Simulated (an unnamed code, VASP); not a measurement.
# Cross-check of Ga2O3 (partly crystallised Ga2O3) between VASP and the unnamed code

One calculation is typed for both programs; each brings its own data sets. How far apart do they land? The cell is taken from a series of runs on this material, whose earlier steps may have relaxed, scaled, displaced or heated it; both programs get it as it stands.

Main program and level: unnamed code; plane waves, with VASP 6.6.1 beside it; PBE.

**1. Starting point**

The cell holds 100 atoms: 40 Ga and 60 O. Cell: a = 10.044 Å, b = 10.044 Å, c = 10.044 Å, α = 90.0°, β = 90.0°, γ = 90.0°. As first built, before any earlier steps moved the atoms or strained the cell (in the runner's words): 100 atoms (40 Fe, 60 O) placed at random at 4.44 g/cm^3, melted at 5000 K for 10 ps at fixed volume with the Morse and Coulomb pair potential with partial charges (Pedone, Malavasi, Menziani, Cormack and Segre, J. Phys. Chem. B 110, 11780 (2006)). Quenched from 5000 K to 300 K at 100 K/ps and fixed volume, held 10 ps at zero pressure, then minimised at fixed cell. Then Fe was replaced by Ga and the cell scaled by 1.003 (the potential has no terms for the new elements, so the cell is a start for a DFT relaxation).

**2. VASP: single point, PBE, pair 1**

A single point takes one fixed geometry, so differences don't come from the geometry; what else differs is listed under the comparison.

Lines of VASP's logs that name or quote its potential files are left out.

INCAR reads:

```
SYSTEM = Ga2O3
PREC = Accurate
ENCUT = 600
EDIFF = 1E-06
NELM = 120
ISMEAR = 0
SIGMA = 0.01
LREAL = Auto
ALGO = Normal
GGA = PE
NBANDS = 512
LORBIT = 11
LWAVE = .FALSE.
LCHARG = .FALSE.
ISIF = 2
LASPH = .TRUE.
GGA_COMPAT = .FALSE.
EFERMI = MIDGAP
NCORE = 2
```

POSCAR reads:

```
Ga2O3
1.0
   10.0440700000      0.0000000000      0.0000000000
    0.0000000000     10.0440700000      0.0000000000
    0.0000000000      0.0000000000     10.0440700000
Ga O
40 60
Direct
    0.7585100000      0.1251800000      0.3725600000
    0.7465000000      0.3310600000      0.5957200000
    0.2396900000      0.7003800000      0.0817100000
    0.4966900000      0.8885200000      0.3012500000
    0.4880600000      0.7386200000      0.5634700000
    0.5036200000      0.6165600000      0.2017900000
    0.2493200000      0.4379500000      0.9753500000
    0.7371700000      0.6128000000      0.7081900000
    0.4410900000      0.6861400000      0.8808200000
    0.2440600000      0.6172000000      0.6723500000
    0.2466700000      0.4290400000      0.2896300000
    0.2331600000      0.1591300000      0.8726900000
    0.9868900000      0.2514000000      0.0877300000
    0.0079700000      0.3354100000      0.7644500000
    0.2319600000      0.1309700000      0.1953300000
    0.9564200000      0.8884800000      0.2839300000
    0.0042200000      0.7953200000      0.5948300000
    0.7217400000      0.5191000000      0.9670500000
    0.7152600000      0.3582400000      0.1919300000
    0.0082900000      0.2799500000      0.3878500000
    0.7307300000      0.1942100000      0.8623700000
    0.4722700000      0.2521500000      0.0560100000
    0.4831700000      0.1174800000      0.6852800000
    0.9818700000      0.5614100000      0.1874600000
    0.2352400000      0.9875500000      0.4495400000
    0.4518100000      0.9608600000      0.9830200000
    0.0024600000      0.0579800000      0.7004600000
    0.4737800000      0.4184700000      0.7706000000
    0.4876300000      0.1564600000      0.3858400000
    0.7054800000      0.0596300000      0.1012300000
[... 64 atom lines left out ...]
    0.6271200000      0.4875400000      0.3018400000
    0.1584500000      0.6148200000      0.2329200000
    0.1065300000      0.0178000000      0.8582400000
    0.5813600000      0.1215900000      0.9552700000
    0.6108700000      0.9974900000      0.4215700000
    0.3671400000      0.0319000000      0.8024300000
```

KPOINTS reads:

```
Automatic mesh
0
Gamma
1 1 1
0 0 0
```

PAW data sets: Ga_d and O (PBE family, release 64).

Command:

```bash
> mpirun -np 8 vasp_gam
```

Numbers of over 12 decimals in the logs are rounded to 6 here.

Log:

```text
[banner, memory and clock lines left out]
running    8 mpi-ranks, on    1 nodes
[...]
LDA part: xc-table for (Slater+PW92), standard interpolation
 POSCAR, INCAR and KPOINTS ok, starting setup
[...]
entering main loop
       N       E                     dE             d eps       ncg     rms          rms(c)
DAV:   1     0.287912441261E+05    0.28791E+05   -0.32174E+05  1032   0.405E+03
DAV:   2     0.682280111198E+04   -0.21968E+05   -0.20899E+05  1024   0.119E+03
DAV:   3     0.444662435350E+03   -0.63781E+04   -0.60025E+04  1264   0.427E+02
DAV:   4    -0.551673494855E+03   -0.99634E+03   -0.96098E+03  1136   0.171E+02
[...]
DAV:  20    -0.578368444967E+03    0.48283E-06   -0.13922E-05   976   0.318E-02    0.294E-03
DAV:  21    -0.578368445582E+03   -0.61512E-06   -0.17293E-05   912   0.111E-02    0.229E-03
DAV:  22    -0.578368445688E+03   -0.10601E-06   -0.20648E-06   704   0.997E-03
   1 F= -.57836845E+03 E0= -.57836845E+03  d E =0.000000E+00
```

Hardware: 8 MPI ranks of Intel Xeon Platinum 8259CL at 2.50GHz (Skylake/Cascade Lake), shared host.

From OUTCAR (step 2):

```text
  Total       10.1844625     82.0869642     81.4122698      4.4240581     14.6437414      0.2877297
  in kB       16.1034712    129.7942892    128.7274758      6.9952335     23.1543952      0.4549525
  external PRESSURE =      91.5417454 kB  Pullay stress =       0.0000000 kB

 POSITION                                       TOTAL-FORCE (eV/Angst)
 -----------------------------------------------------------------------------------
      7.61853      1.25732      3.74202         0.016741      0.002237     -0.012527
      7.49790      3.32519      5.98345         0.032202     -0.028752      0.012218
      2.40746      7.03467      0.82070         0.008707      0.048837     -0.021785
      4.98879      8.92436      3.02578        -0.011451      0.019595     -0.036044
      4.90211      7.41875      5.65953        -0.019710      0.022829      0.024311
      5.05839      6.19277      2.02679         0.005477     -0.009043     -0.017402
      2.50419      4.39880      9.79648         0.016783     -0.006093     -0.022321
      7.40419      6.15501      7.11311         0.018444      0.002858      0.002734
      4.43034      6.89164      8.84702         0.014068      0.012829      0.012008
      2.45136      6.19920      6.75313         0.006065     -0.010215      0.007242
[...]
9.16692      5.55327      3.67663        -0.019468      0.007850      0.007286
      6.59674      7.84131      6.42790        -0.012164     -0.009817     -0.033405
      8.80172      0.80935      5.10590         0.055183      0.028851      0.014461
[...]
-----------------------------------------------------------------------------------
    total drift:                                0.018549      0.004980      0.007612

  FREE ENERGIE OF THE ION-ELECTRON SYSTEM (eV)
  ---------------------------------------------------
  free  energy   TOTEN  =      -578.3684456884 eV

  energy  without entropy=     -578.3684456884  energy(sigma->0) =     -578.36844569

[... 3 further parts left out ...]
[key lines of the parts left out:]
E-fermi :   5.4752
```

The run ends at a pressure of 9.15 GPa, with forces up to 0.069 eV/Å.

**3. The unnamed code: single point, PBE, pair 1**

The unnamed code runs on its PAW soft_1 files.

The same cell, functional and mesh now go to the unnamed code, which takes its cutoff from its data sets.

input.yaml reads:

```yaml
crystal:
  lattice:
    - [10.04407, 0.0, 0.0]
    - [0.0, 10.04407, 0.0]
    - [0.0, 0.0, 10.04407]
  atoms:
    - { symbol: Ga, position: [0.75851, 0.12518, 0.37256] }
    - { symbol: Ga, position: [0.7465, 0.33106, 0.59572] }
    - { symbol: Ga, position: [0.23969, 0.70038, 0.08171] }
    - { symbol: Ga, position: [0.49669, 0.88852, 0.30125] }
    - { symbol: Ga, position: [0.48806, 0.73862, 0.56347] }
    - { symbol: Ga, position: [0.50362, 0.61656, 0.20179] }
    - { symbol: Ga, position: [0.24932, 0.43795, 0.97535] }
    - { symbol: Ga, position: [0.73717, 0.6128, 0.70819] }
    - { symbol: Ga, position: [0.44109, 0.68614, 0.88082] }
    - { symbol: Ga, position: [0.24406, 0.6172, 0.67235] }
    - { symbol: Ga, position: [0.24667, 0.42904, 0.28963] }
    - { symbol: Ga, position: [0.23316, 0.15913, 0.87269] }
    - { symbol: Ga, position: [0.98689, 0.2514, 0.08773] }
    - { symbol: Ga, position: [0.00797, 0.33541, 0.76445] }
    - { symbol: Ga, position: [0.23196, 0.13097, 0.19533] }
    - { symbol: Ga, position: [0.95642, 0.88848, 0.28393] }
    - { symbol: Ga, position: [0.00422, 0.79532, 0.59483] }
    - { symbol: Ga, position: [0.72174, 0.5191, 0.96705] }
    - { symbol: Ga, position: [0.71526, 0.35824, 0.19193] }
    - { symbol: Ga, position: [0.00829, 0.27995, 0.38785] }
    - { symbol: Ga, position: [0.73073, 0.19421, 0.86237] }
    - { symbol: Ga, position: [0.47227, 0.25215, 0.05601] }
    - { symbol: Ga, position: [0.48317, 0.11748, 0.68528] }
    - { symbol: Ga, position: [0.98187, 0.56141, 0.18746] }
    - { symbol: Ga, position: [0.23524, 0.98755, 0.44954] }
    - { symbol: Ga, position: [0.45181, 0.96086, 0.98302] }
    - { symbol: Ga, position: [0.00246, 0.05798, 0.70046] }
    - { symbol: Ga, position: [0.47378, 0.41847, 0.7706] }
    - { symbol: Ga, position: [0.48763, 0.15646, 0.38584] }
    - { symbol: Ga, position: [0.70548, 0.05963, 0.10123] }
[... 64 atom lines left out ...]
    - { symbol: O, position: [0.62712, 0.48754, 0.30184] }
    - { symbol: O, position: [0.15845, 0.61482, 0.23292] }
    - { symbol: O, position: [0.10653, 0.0178, 0.85824] }
    - { symbol: O, position: [0.58136, 0.12159, 0.95527] }
    - { symbol: O, position: [0.61087, 0.99749, 0.42157] }
    - { symbol: O, position: [0.36714, 0.0319, 0.80243] }
kpoints:
  mp_grid: { grid: [1, 1, 1] }
hamiltonian:
  xc: pbe
  pseudopotentials: { kind: paw, paw: { folder: soft_1 } }
scf:
  occupations: { method: fixed }
output:
  forces: true
  stress: true
  populations: true
  dos:
    method: { smearing: { sigma: 0.1 } }
    de: 0.1
    projected: { site_lists: { Ga: [Ga], O: [O] } }
  eigenvalues: true
```

Command:

```bash
> dft run input.yaml --threads 4 --pin off --max-ram 8192MiB --backend cpu --events-out ev --progress --plain --runs-dir out
```

Log:

```text
Engine: dft, aarch64-unknown-linux-gnu
Pseudopotentials: kind: paw
Pseudopotential: Ga, paw, valence charge 13, recommended cutoff 420 eV (normal), soft_1/Ga.paw
Pseudopotential: O, paw, valence charge 6, recommended cutoff 420 eV (normal), soft_1/O.paw
Functional definition: PBE
  parameter kappa = 0.804
  parameter beta = 0.066725
  exchange = pbe_x(kappa = kappa, mu = beta*pi^2/3)
  correlation = pbe_c(beta = beta)
Crystal: 100 atoms, lattice volume = 1013.279 Å³
Basis set: ecut = 420 eV, 19837 PW (Γ), exchange–correlation on 144×144×144 points (8 copies of the dense FFT grid, shifted against one another)
Bands: 540, of which v1, the nominal top of the filled ones, is band 440 counted from 1 (439 counted from 0)
Symmetry: 1 space group operations
Space group: P1 (ITA 1), of the structure as read, at distance tolerance 1.0e-4 Å
k-points: 1
Non-local potential: Ga, projectors of the file, l = 0: 2, l = 1: 2, l = 2: 3, l = 3: 1
Non-local potential: O, projectors of the file, l = 0: 2, l = 1: 2, l = 2: 1
PAW form: soft (Blöchl's): semilocal exchange-correlation on the pseudo side does not see the compensation charge
PAW one-centre angular grid: Ga, 590 points (default); XC on 64 Gauss nodes
PAW one-centre angular grid: O, 110 points (default); XC on 64 Gauss nodes
Initial density: superposition of atomic densities (chi_scale 0.1, normalization cell, long waves kept (reshape's long-wave potential 0.15 eV rms))
Initial wavefunctions: pseudopotential atomic-orbital guess
Functional: x = pbe(κ = 0.804, μ = 0.219515), c = pbe(β = 0.066725)
SCF iter   1: F=—  HF=-185407.791932 eV  |F-HF|=—  |Δ(HF+E_count)|=         —  Δρ=1.23e-1  dr2=7.37e1  ethr=3.10e-3  ⟨swp⟩=4.0  Hψ=1524  notcnv=0  defer=94
preconditioner: auto → Resta (q_TF=auto, 2.665 Å⁻¹)  ε∞=4.4  [insulator: Δε(μ)=2.283 eV  Ē_g=18.749 eV  n_scr=340 (ndim 8)  ℏωp=34.6 eV  f_vac=0.015  ε∞_Penn≈4.4]
SCF iter   2: F=—  HF=-185389.005381 eV  |F-HF|=—  |Δ(HF+E_count)|=    1.88e1  Δρ=5.54e-2  dr2=1.48e1  ethr=3.10e-3  ⟨swp⟩=2.0  Hψ=1007  notcnv=0  defer=94
SCF iter   3: F=—  HF=-185383.649367 eV  |F-HF|=—  |Δ(HF+E_count)|=    5.36e0  Δρ=1.62e-2  dr2=2.01e0  ethr=1.68e-3  ⟨swp⟩=4.0  Hψ=833  notcnv=0  defer=95
SCF iter   4: F=—  HF=-185383.099484 eV  |F-HF|=—  |Δ(HF+E_count)|=   5.50e-1  Δρ=4.97e-3  dr2=2.19e-1  ethr=2.29e-4  ⟨swp⟩=3.0  Hψ=836  notcnv=0  defer=98
SCF iter   5: F=—  HF=-185383.215831 eV  |F-HF|=—  |Δ(HF+E_count)|=   1.16e-1  Δρ=2.83e-3  dr2=6.71e-2  ethr=2.48e-5  ⟨swp⟩=3.0  Hψ=887  notcnv=0  defer=98
SCF iter   6: F=—  HF=-185383.245040 eV  |F-HF|=—  |Δ(HF+E_count)|=   2.92e-2  Δρ=7.85e-4  dr2=7.87e-3  ethr=7.63e-6  ⟨swp⟩=4.0  Hψ=1064  notcnv=0  defer=98
SCF iter   7: F=—  HF=-185383.248904 eV  |F-HF|=—  |Δ(HF+E_count)|=   3.86e-3  Δρ=6.00e-4  dr2=3.31e-3  ethr=8.94e-7  ⟨swp⟩=2.0  Hψ=888  notcnv=0  defer=98
SCF iter   8: F=—  HF=-185383.248726 eV  |F-HF|=—  |Δ(HF+E_count)|=   1.78e-4  Δρ=9.45e-5  dr2=1.52e-4  ethr=3.76e-7  ⟨swp⟩=2.0  Hψ=867  notcnv=0  defer=98
SCF iter   9: F=—  HF=-185383.248928 eV  |F-HF|=—  |Δ(HF+E_count)|=   2.02e-4  Δρ=7.53e-5  dr2=5.17e-5  ethr=1.73e-8  ⟨swp⟩=2.0  Hψ=888  notcnv=0  defer=94
SCF iter  10: F=—  HF=-185383.249894 eV  |F-HF|=—  |Δ(HF+E_count)|=   9.66e-4  Δρ=3.27e-5  dr2=1.05e-5  ethr=5.88e-9  ⟨swp⟩=2.0  Hψ=886  notcnv=0  defer=94
SCF iter  11: F=—  HF=-185383.249900 eV  |F-HF|=—  |Δ(HF+E_count)|=   6.50e-6  Δρ=1.03e-5  dr2=1.34e-6  ethr=1.19e-9  ⟨swp⟩=2.0  Hψ=838  notcnv=0  defer=94
SCF iter  12: F=—  HF=-185383.249901 eV  |F-HF|=—  |Δ(HF+E_count)|=   1.15e-6  Δρ=7.27e-6  dr2=4.90e-7  ethr=1.53e-10  ⟨swp⟩=2.0  Hψ=886  notcnv=0  defer=94
SCF iter  13: F=-185383.249901 eV  HF=-185383.249901 eV  |F-HF|=3.45e-8  |Δ(HF+E_count)|=   8.27e-8  Δρ=1.87e-6  dr2=4.48e-8  ethr=1.14e-11  ⟨swp⟩=12.0  Hψ=2923  notcnv=0
SCF 1 converged in 13 iterations: F = -185383.249901 eV  dr2 = 4.48e-8
  greatest PAW one-centre occupation: 0.998 electrons in one spin orbital (limit 2), on the Ga atom at site 31 (counted from 0), in its partial waves of l = 2
SCF converged after 13 iterations
Free energy (F): -185383.249901 eV
Harris-Foulkes:  -185383.249901 eV  (|F-HF|=3.45e-8)
Internal energy: -185383.249901 eV  (E = F + TS)
E sigma→0 (E₀):  -185383.249901 eV
Fermi energy:    8.998809 eV
--- Per-component energies (eV) ---
  E_band       = -548.409084
  E_kinetic    = 14668.036967
  E_local      = -70402.113111  (includes V_loc(G=0)·N_el)
  E_nonlocal   = -313.697049
  E_hartree    = 41381.081776
  E_xc         = -6780.525857
  E_vxc        = -7676.583666  (∫ρ·V_xc dr)
  E_paw        = -89835.021380  (= ΣΔE_a)
  E_vpaw       = -19586.237767  (= ΣTr[D̂ρ^β])
  E_aug_tail   = 0.038557  (compensation charges beyond the density's cutoff)
  E_ewald      = -74101.049804
  E_smearing   = -0.000000  (= −TS)
  E_closure    = 0.000000  (closes the sum)
  Σ components = -185383.249901   (vs F -185383.249901, Δ=0.00e0)
[...]
atom  81  O     -0.00817464    -0.01073849    -0.00454232
  atom  82  O      0.00866073     0.00781002    -0.00448081
  atom  83  O     -0.00182178    -0.02175421    -0.01059078
  atom  84  O      0.02731151    -0.00485279    -0.01362573
  atom  85  O      0.00546422     0.00667766    -0.00169215
  atom  86  O     -0.00364901    -0.00674259     0.01347215
  atom  87  O      0.00601489     0.01869856     0.01339521
  atom  88  O      0.00933214     0.01875089     0.00294712
  atom  89  O     -0.02337027    -0.00022358    -0.00592989
  atom  90  O     -0.00479402     0.01117648     0.00820017
  atom  91  O     -0.00606408    -0.00064840    -0.00202706
  atom  92  O     -0.00685615     0.02527219    -0.00202406
  atom  93  O      0.00065337     0.00881665     0.00428162
  atom  94  O      0.01636364     0.00714146    -0.00752091
  atom  95  O      0.00820324     0.02234515     0.01506704
  atom  96  O     -0.00130193    -0.00223455    -0.02528427
  atom  97  O      0.01468093     0.00850572    -0.01638525
  atom  98  O      0.02101211     0.01022749    -0.01439303
  atom  99  O      0.01979113     0.00932516     0.00163681
  atom 100  O      0.00388184     0.00799630     0.00524910
  max |Σ_I F_I| component: 3.70e-5 eV/Å
--- Stress (GPa, compression-positive) ---
        0.972218       0.684576       0.014143
        0.684576      12.454307       2.318321
        0.014143       2.318321      12.379850
  P = ⅓ Tr σ = 8.6021 GPa (86.021 kbar)
--- Band table (eV) ---
  k-point 0: bands = [... 436 lower, 8.7537, 8.7775, 8.8283, 8.9988, 10.8043, 13.1980, 13.2932, 13.4593, ... 96 higher]
--- Löwdin populations: 100 sites ---
  site symbol       q [e]
     0     Ga     11.9797
     1     Ga     11.9217
     2     Ga     11.9156
     3     Ga     11.9508
     4     Ga     11.9466
     5     Ga     11.9432
     6     Ga     11.9577
     7     Ga     11.9628
     8     Ga     11.9384
     9     Ga     11.9472
    10     Ga     11.9543
    11     Ga     11.9556
    12     Ga     11.9267
    13     Ga     11.9605
    14     Ga     11.9468
    15     Ga     11.9019
    16     Ga     11.9468
    17     Ga     11.9573
    18     Ga     11.9415
    19     Ga     11.9240
    20     Ga     11.9298
    21     Ga     11.9570
    22     Ga     11.9152
    23     Ga     11.9480
[...]
92      O      6.6555
    93      O      6.6641
    94      O      6.6481
    95      O      6.6567
    96      O      6.6761
    97      O      6.6763
    98      O      6.6631
    99      O      6.6633
  spilling = 0.002557 (of n_electrons = 880.000000)
```

It took 36 s on 4 threads of Arm Neoverse V1, shared host; peak memory 1.7 GiB.

The column dr2 measures how far the density is from self-consistency, as an energy; F and HF (Harris–Foulkes) agree once it is small.

**4. Side by side**

Known differences besides the potentials themselves: fixed occupations in the unnamed code, narrow Gaussian smearing in VASP; the cutoff is 420 eV in the unnamed code and 600 eV in VASP (PREC = Accurate, projectors in real space). Total energies have different zeros and are not compared.

Both answers:

| quantity | unnamed code | VASP | difference |
| --- | --- | --- | --- |
| pressure (GPa) | 8.60 | 9.15 | -0.55 |
| gap on the k mesh (eV) | 1.805 | 1.774 | +0.031 |

The largest component of a force difference here is 76 meV/Å. A gap on the mesh is an upper bound, since the band edges may lie between its points.

(Part 1 of 2 ends here.)

[Lines on the potential files, build, host, timing and source positions are cut from VASP's logs without a mark.]

[Logs are printed without paths, hosts, clocks, repeated set-up lines and the standing remarks that a program may print on its own settings, such as how far it seeks lower states.]

[Hosts, paths, dates, database ids (printed as entryN), source tags and the programs' standing remarks are cut or masked in the printed files.]

[VASP runs that did not converge can be left out without a line of their own.]
